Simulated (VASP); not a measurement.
# Ti3Ag (P4/mmm) in VASP: single point with r2SCAN

Aim: the single point of Ti3Ag with r2SCAN.

All numbers are computed with VASP 6.6.1; they aren't measurements. Logs are shortened: lines on timing, memory, paths and dates and some standing lists are left out, and cuts for length are marked.

### Step 1. The cell of the first run

Symmetry: P4/mmm, No. 123, tetragonal system. Conventional cell: a = 4.187 Å, b = 4.187 Å, c = 3.950 Å, α = 90.00°, β = 90.00°, γ = 90.00°. Ti (site symmetry mmm) has 10 Ti at 2.88 to 3.95 Å and 4 Ag at 2.88 Å within 4.0 Å. Within 4.0 Å of Ti (site symmetry 4/mmm) lie 10 Ti at 2.88 to 3.95 Å and 4 Ag at 2.96 Å. Ag (site symmetry 4/mmm) has 12 Ti at 2.88 to 2.96 Å and 2 Ag at 3.95 Å within 4.0 Å.

### Step 2. Single point, r2SCAN

Input file POSCAR:

```
Ti3Ag
1.0
    4.1870000000      0.0000000000      0.0000000000
    0.0000000000      4.1870000000      0.0000000000
    0.0000000000      0.0000000000      3.9500000000
Ti Ag
3 1
Direct
    0.0000000000      0.5000000000      0.5000000000
    0.5000000000      0.0000000000      0.5000000000
    0.5000000000      0.5000000000      0.0000000000
    0.0000000000      0.0000000000      0.0000000000
```

Input file INCAR.step1:

```
PREC = Accurate
ENCUT = 520
ISMEAR = 0
SIGMA = 0.05
LREAL = F
LASPH = T
NELM = 100
NBANDS = 32
GGA = PE
ALGO = Normal
EDIFF = 1E-4
LWAVE = T
LCHARG = F
```

Input file INCAR.step2:

```
PREC = Accurate
ENCUT = 520
EDIFF = 1E-6
ISMEAR = 0
SIGMA = 0.05
LREAL = F
LASPH = T
NELM = 100
ALGO = Normal
ISIF = 2
LWAVE = F
LCHARG = F
METAGGA = R2SCAN
LMIXTAU = T
NBANDS = 32
ISTART = 1
```

Input file KPOINTS:

```
regular mesh
0
Gamma
  8 8 8
```

Potentials or basis: VASP PAW PBE potentials, release 64 (Ti_sv, Ag).

On the command line:

```bash
> cat potpaw_PBE.64/Ti_sv/POTCAR potpaw_PBE.64/Ag/POTCAR > POTCAR
> cp INCAR.step1 INCAR
> mpirun -np 1 vasp_std > vasp.out
> cp INCAR.step2 INCAR
> mpirun -np 1 vasp_std > vasp.out
```

OUTCAR:

```text
PREC = Accurate
   ENCUT = 520
   EDIFF = 1E-6
   ISMEAR = 0
   LREAL = F
   LASPH = T
   NELM = 100
   ISIF = 2
   METAGGA = R2SCAN
   ISTART = 1

 ion  position               nearest neighbor table
   1  0.000  0.500  0.500-   3 2.88   4 2.88   3 2.88   4 2.88   4 2.88   4 2.88   3 2.88   3 2.88

   2  0.500  0.000  0.500-   3 2.88   4 2.88   3 2.88   4 2.88   3 2.88   3 2.88   4 2.88   4 2.88

   3  0.500  0.500  0.000-   1 2.88   2 2.88   1 2.88   2 2.88   2 2.88   2 2.88   1 2.88   1 2.88
                             4 2.96   4 2.96   4 2.96   4 2.96
   4  0.000  0.000  0.000-   1 2.88   2 2.88   1 2.88   2 2.88   1 2.88   1 2.88   2 2.88   2 2.88
                             3 2.96   3 2.96   3 2.96   3 2.96

  LATTYP: Found a simple tetragonal cell.
 ALAT       =     4.1870000000
 C/A-ratio  =     0.9433962264

  Lattice vectors:

 A1 = (   4.1870000000,   0.0000000000,   0.0000000000)
 A2 = (   0.0000000000,   4.1870000000,   0.0000000000)
 A3 = (   0.0000000000,   0.0000000000,   3.9500000000)

Analysis of symmetry for initial positions (statically):
=====================================================================
 Subroutine PRICEL returns:
 Original cell was already a primitive cell.

 Routine SETGRP: Setting up the symmetry group for a
 simple tetragonal supercell.

 Subroutine GETGRP returns: Found 16 space group operations
 (whereof 16 operations were pure point group operations)
 out of a pool of 16 trial point group operations.

The static configuration has the point symmetry D_4h.

Analysis of symmetry for dynamics (positions and initial velocities):
=====================================================================
 Subroutine PRICEL returns:
 Original cell was already a primitive cell.

 Routine SETGRP: Setting up the symmetry group for a
 simple tetragonal supercell.

 Subroutine GETGRP returns: Found 16 space group operations
 (whereof 16 operations were pure point group operations)
 out of a pool of 16 trial point group operations.

The dynamic configuration has the point symmetry D_4h.

 Subroutine INISYM returns: Found 16 space group operations
 (whereof 16 operations are pure point group operations),
 and found     1 'primitive' translations

----------------------------------------------------------------------------------------

                                     Primitive cell

  volume of cell :      69.2473

  direct lattice vectors                    reciprocal lattice vectors
[... 93 lines left out ...]
   EDIFFG = 0.1E-04   stopping-criterion for IOM
   NSW    =      0    number of steps for IOM
   IBRION =     -1    ionic relax: 0-MD 1-quasi-New 2-CG
   NFREE  =      0    steps in history (QN), initial steepest desc. (CG)
   ISIF   =      2    stress and relaxation
   ISYM   =      2    0-nonsym 1-usesym 2-fastsym
   POTIM  = 0.5000    time-step for ionic-motion
   TEBEG  =    0.0;   TEEND  =   0.0 temperature during run
   PSTRESS=    0.0 pullay stress
   NELECT =      47.0000    total number of electrons
   NUPDOWN=      -1.0000    fix difference up-down
   EMIN   =  10.00;   EMAX   =-10.00  energy-range for DOS
   EFERMI =   0.00;   METHOD = LEGACY
   ISMEAR =     0;   SIGMA  =   0.05  broadening in eV -4-tet -1-fermi 0-gaus
   EFERMI_NEDOS =   21; number of points for ismear=-14 and -15
   IALGO  =     38    algorithm
   IMIX   =      4    mixing-type and parameters
     AMIX     =   0.40;   BMIX     =  1.00
     AMIX_MAG =   1.60;   BMIX_MAG =  1.00
  volume/ion in A,a.u.               =      17.31       116.83
  Fermi-wavevector in a.u.,A,eV,Ry     =   1.438709  2.718767 28.162495  2.069885
  Thomas-Fermi vector in A             =   2.557646
   LORBIT       =      0    0 simple, 1 ext, 2 COOP (PROOUT), +10 PAW based schemes
   METAGGA = R2SCAN    functional components
   LHFCALC =     F    Hartree Fock is set to
   AEXX    =    0.0000 exact exchange contribution
   IVDW    =     0    specifies the selected vdW correction
   LEPSILON=     F    determine dielectric tensor
   LRPA    =     F    only Hartree local field effects (RPA)
 non-spin polarized calculation
 Gauss-broadening in eV      SIGMA  =   0.05
  energy-cutoff  :      520.00
  volume of cell :       69.25
 maximum number of plane-waves:      1894
 NGX is ok and might be reduce to    32
   NGX = 15   NGY = 15   NGZ = 15

 number of electron      46.9999997 magnetization

 Free energy of the ion-electron system (eV)
  ---------------------------------------------------
  ext. energy  EPLUGINS =         0.00000000
  ---------------------------------------------------
  free energy    TOTEN  =       -59.71904923 eV

  energy without entropy =      -59.70886904  energy(sigma->0) =      -59.71395914

 E-fermi :   8.3177     XC(G=0): -12.6368

 val. band max:        8.3125290076   @ k =   0.5000   0.0000   0.5000
 cond. band min:       8.3236875513   @ k =   0.5000   0.5000   0.5000
 fundamental gap:      0.0111585437
 Fermi energy:         8.3176604711

 k-point     1 :       0.0000    0.0000    0.0000
  band No.  band energies     occupation
      1     -50.8741      2.00000
      2     -50.7838      2.00000
      3     -50.6531      2.00000
      4     -26.2384      2.00000
      5     -26.2384      2.00000
      6     -26.2135      2.00000
[... 829 lines left out ...]
     31      10.6475      0.00000
     32      10.8475      0.00000

 [... further k-points ...]

------------------------ aborting loop because EDIFF is reached ----------------------------------------

  FORCE on cell =-STRESS in cart. coord.  units (eV):
  Direction    XX          YY          ZZ          XY          YZ          ZX
  --------------------------------------------------------------------------------------
  -------------------------------------------------------------------------------------
  Total       -1.2699814     -1.2699814     -0.0737772      0.0000000     -0.0000000      0.0000000
  in kB      -29.3835956    -29.3835956     -1.7069855      0.0000000     -0.0000000      0.0000000
  external PRESSURE =     -20.1580589 kB  Pullay stress =       0.0000000 kB

 VOLUME and BASIS-vectors are now :
 -----------------------------------------------------------------------------
  energy-cutoff  :      520.00
  volume of cell :       69.25
      direct lattice vectors                 reciprocal lattice vectors
     4.187000000  0.000000000  0.000000000     0.238834488  0.000000000  0.000000000
     0.000000000  4.187000000  0.000000000     0.000000000  0.238834488  0.000000000
     0.000000000  0.000000000  3.950000000     0.000000000  0.000000000  0.253164557

 POSITION                                       TOTAL-FORCE (eV/Angst)
 -----------------------------------------------------------------------------------
      0.00000      2.09350      1.97500         0.000000      0.000000      0.000000
      2.09350      0.00000      1.97500         0.000000      0.000000      0.000000
      2.09350      2.09350      0.00000         0.000000      0.000000      0.000000
      0.00000      0.00000      0.00000         0.000000      0.000000      0.000000
 -----------------------------------------------------------------------------------
    total drift:                                0.000000     -0.000000     -0.000000

  FREE ENERGIE OF THE ION-ELECTRON SYSTEM (eV)
  ---------------------------------------------------
  free  energy   TOTEN  =       -59.7190492272 eV

  energy  without entropy=      -59.7088690443  energy(sigma->0) =      -59.71395914
```

OUTCAR.step1:

```text
PREC = Accurate
   ENCUT = 520
   ISMEAR = 0
   LREAL = F
[... 1074 lines left out ...]
      0.00000      2.09350      1.97500         0.000000      0.000000      0.000000
      2.09350      0.00000      1.97500         0.000000      0.000000      0.000000
      2.09350      2.09350      0.00000         0.000000      0.000000      0.000000
      0.00000      0.00000      0.00000         0.000000      0.000000      0.000000
 -----------------------------------------------------------------------------------
    total drift:                                0.000000     -0.000000     -0.000000

  FREE ENERGIE OF THE ION-ELECTRON SYSTEM (eV)
  ---------------------------------------------------
  free  energy   TOTEN  =       -25.8215155442 eV

  energy  without entropy=      -25.8092298087  energy(sigma->0) =      -25.81537268
```

OSZICAR.step1:

```text
N       E                     dE             d eps       ncg     rms          rms(c)
DAV:   1     0.575156753511E+03    0.57516E+03   -0.23268E+04  4872   0.174E+03
DAV:   2     0.341235300559E+02   -0.54103E+03   -0.52421E+03  4912   0.524E+02
DAV:   3    -0.241025895479E+02   -0.58226E+02   -0.56150E+02  7840   0.148E+02
DAV:   4    -0.295206403099E+02   -0.54181E+01   -0.53262E+01  7056   0.429E+01
DAV:   5    -0.297885782210E+02   -0.26794E+00   -0.26775E+00  6680   0.793E+00    0.154E+01
DAV:   6    -0.259052022005E+02    0.38834E+01   -0.15110E+01  5688   0.325E+01    0.528E+00
DAV:   7    -0.264349015494E+02   -0.52970E+00   -0.37399E+00  6840   0.154E+01    0.843E+00
DAV:   8    -0.258221822220E+02    0.61272E+00   -0.30731E+00  6760   0.988E+00    0.273E+00
DAV:   9    -0.258194610906E+02    0.27211E-02   -0.26446E-01  6456   0.427E+00    0.169E+00
DAV:  10    -0.258223360087E+02   -0.28749E-02   -0.69322E-02  5848   0.213E+00    0.337E-01
DAV:  11    -0.258211349267E+02    0.12011E-02   -0.11531E-02  7360   0.110E+00    0.171E-01
DAV:  12    -0.258215069960E+02   -0.37207E-03   -0.96318E-04  5992   0.242E-01    0.679E-02
DAV:  13    -0.258215155442E+02   -0.85482E-05   -0.22962E-04  4568   0.102E-01
   1 F= -.25821516E+02 E0= -.25815373E+02  d E =-.122857E-01
```

Wall time 8.8 min (1 thread of Intel Xeon 8259CL, shared host); peak memory 0.28 GiB.

What came out:

| Item | Value |
| --- | --- |
| Free energy | -59.7190 eV |
| Pressure | -2.0 GPa |
| Band gap on the k mesh | zero (an odd number of electrons rules out a gap without spin polarisation) |

Stress tensor (GPa, compression positive):
```
-2.94  0.00  0.00
 0.00 -2.94  0.00
 0.00  0.00 -0.17
```

Levels at points of the mesh, in eV from the Fermi level:
```tsv
k point	band 20	band 21	band 22	band 23	band 24	band 25	band 26	band 27
(0.00, 0.00, 0.00)	-0.55	-0.55	-0.51	-0.16	0.14	2.02	2.02	2.32
(0.50, 0.00, 0.00)	-1.72	-0.83	-0.63	-0.42	0.76	0.91	0.94	1.10
(0.50, 0.50, 0.00)	-2.71	-1.42	-0.49	-0.18	-0.02	-0.02	1.16	1.16
(0.00, 0.00, 0.50)	-1.59	-0.78	-0.78	-0.57	0.71	0.71	0.90	1.58
(0.50, 0.00, 0.50)	-2.50	-1.31	-0.81	-0.49	-0.05	-0.01	0.98	1.08
(0.50, 0.50, 0.50)	-1.20	-0.94	-0.03	0.01	0.01	0.54	0.59	0.97
```

Caveat: the PAW data sets were made with another functional, which shifts forces and pressure a little.
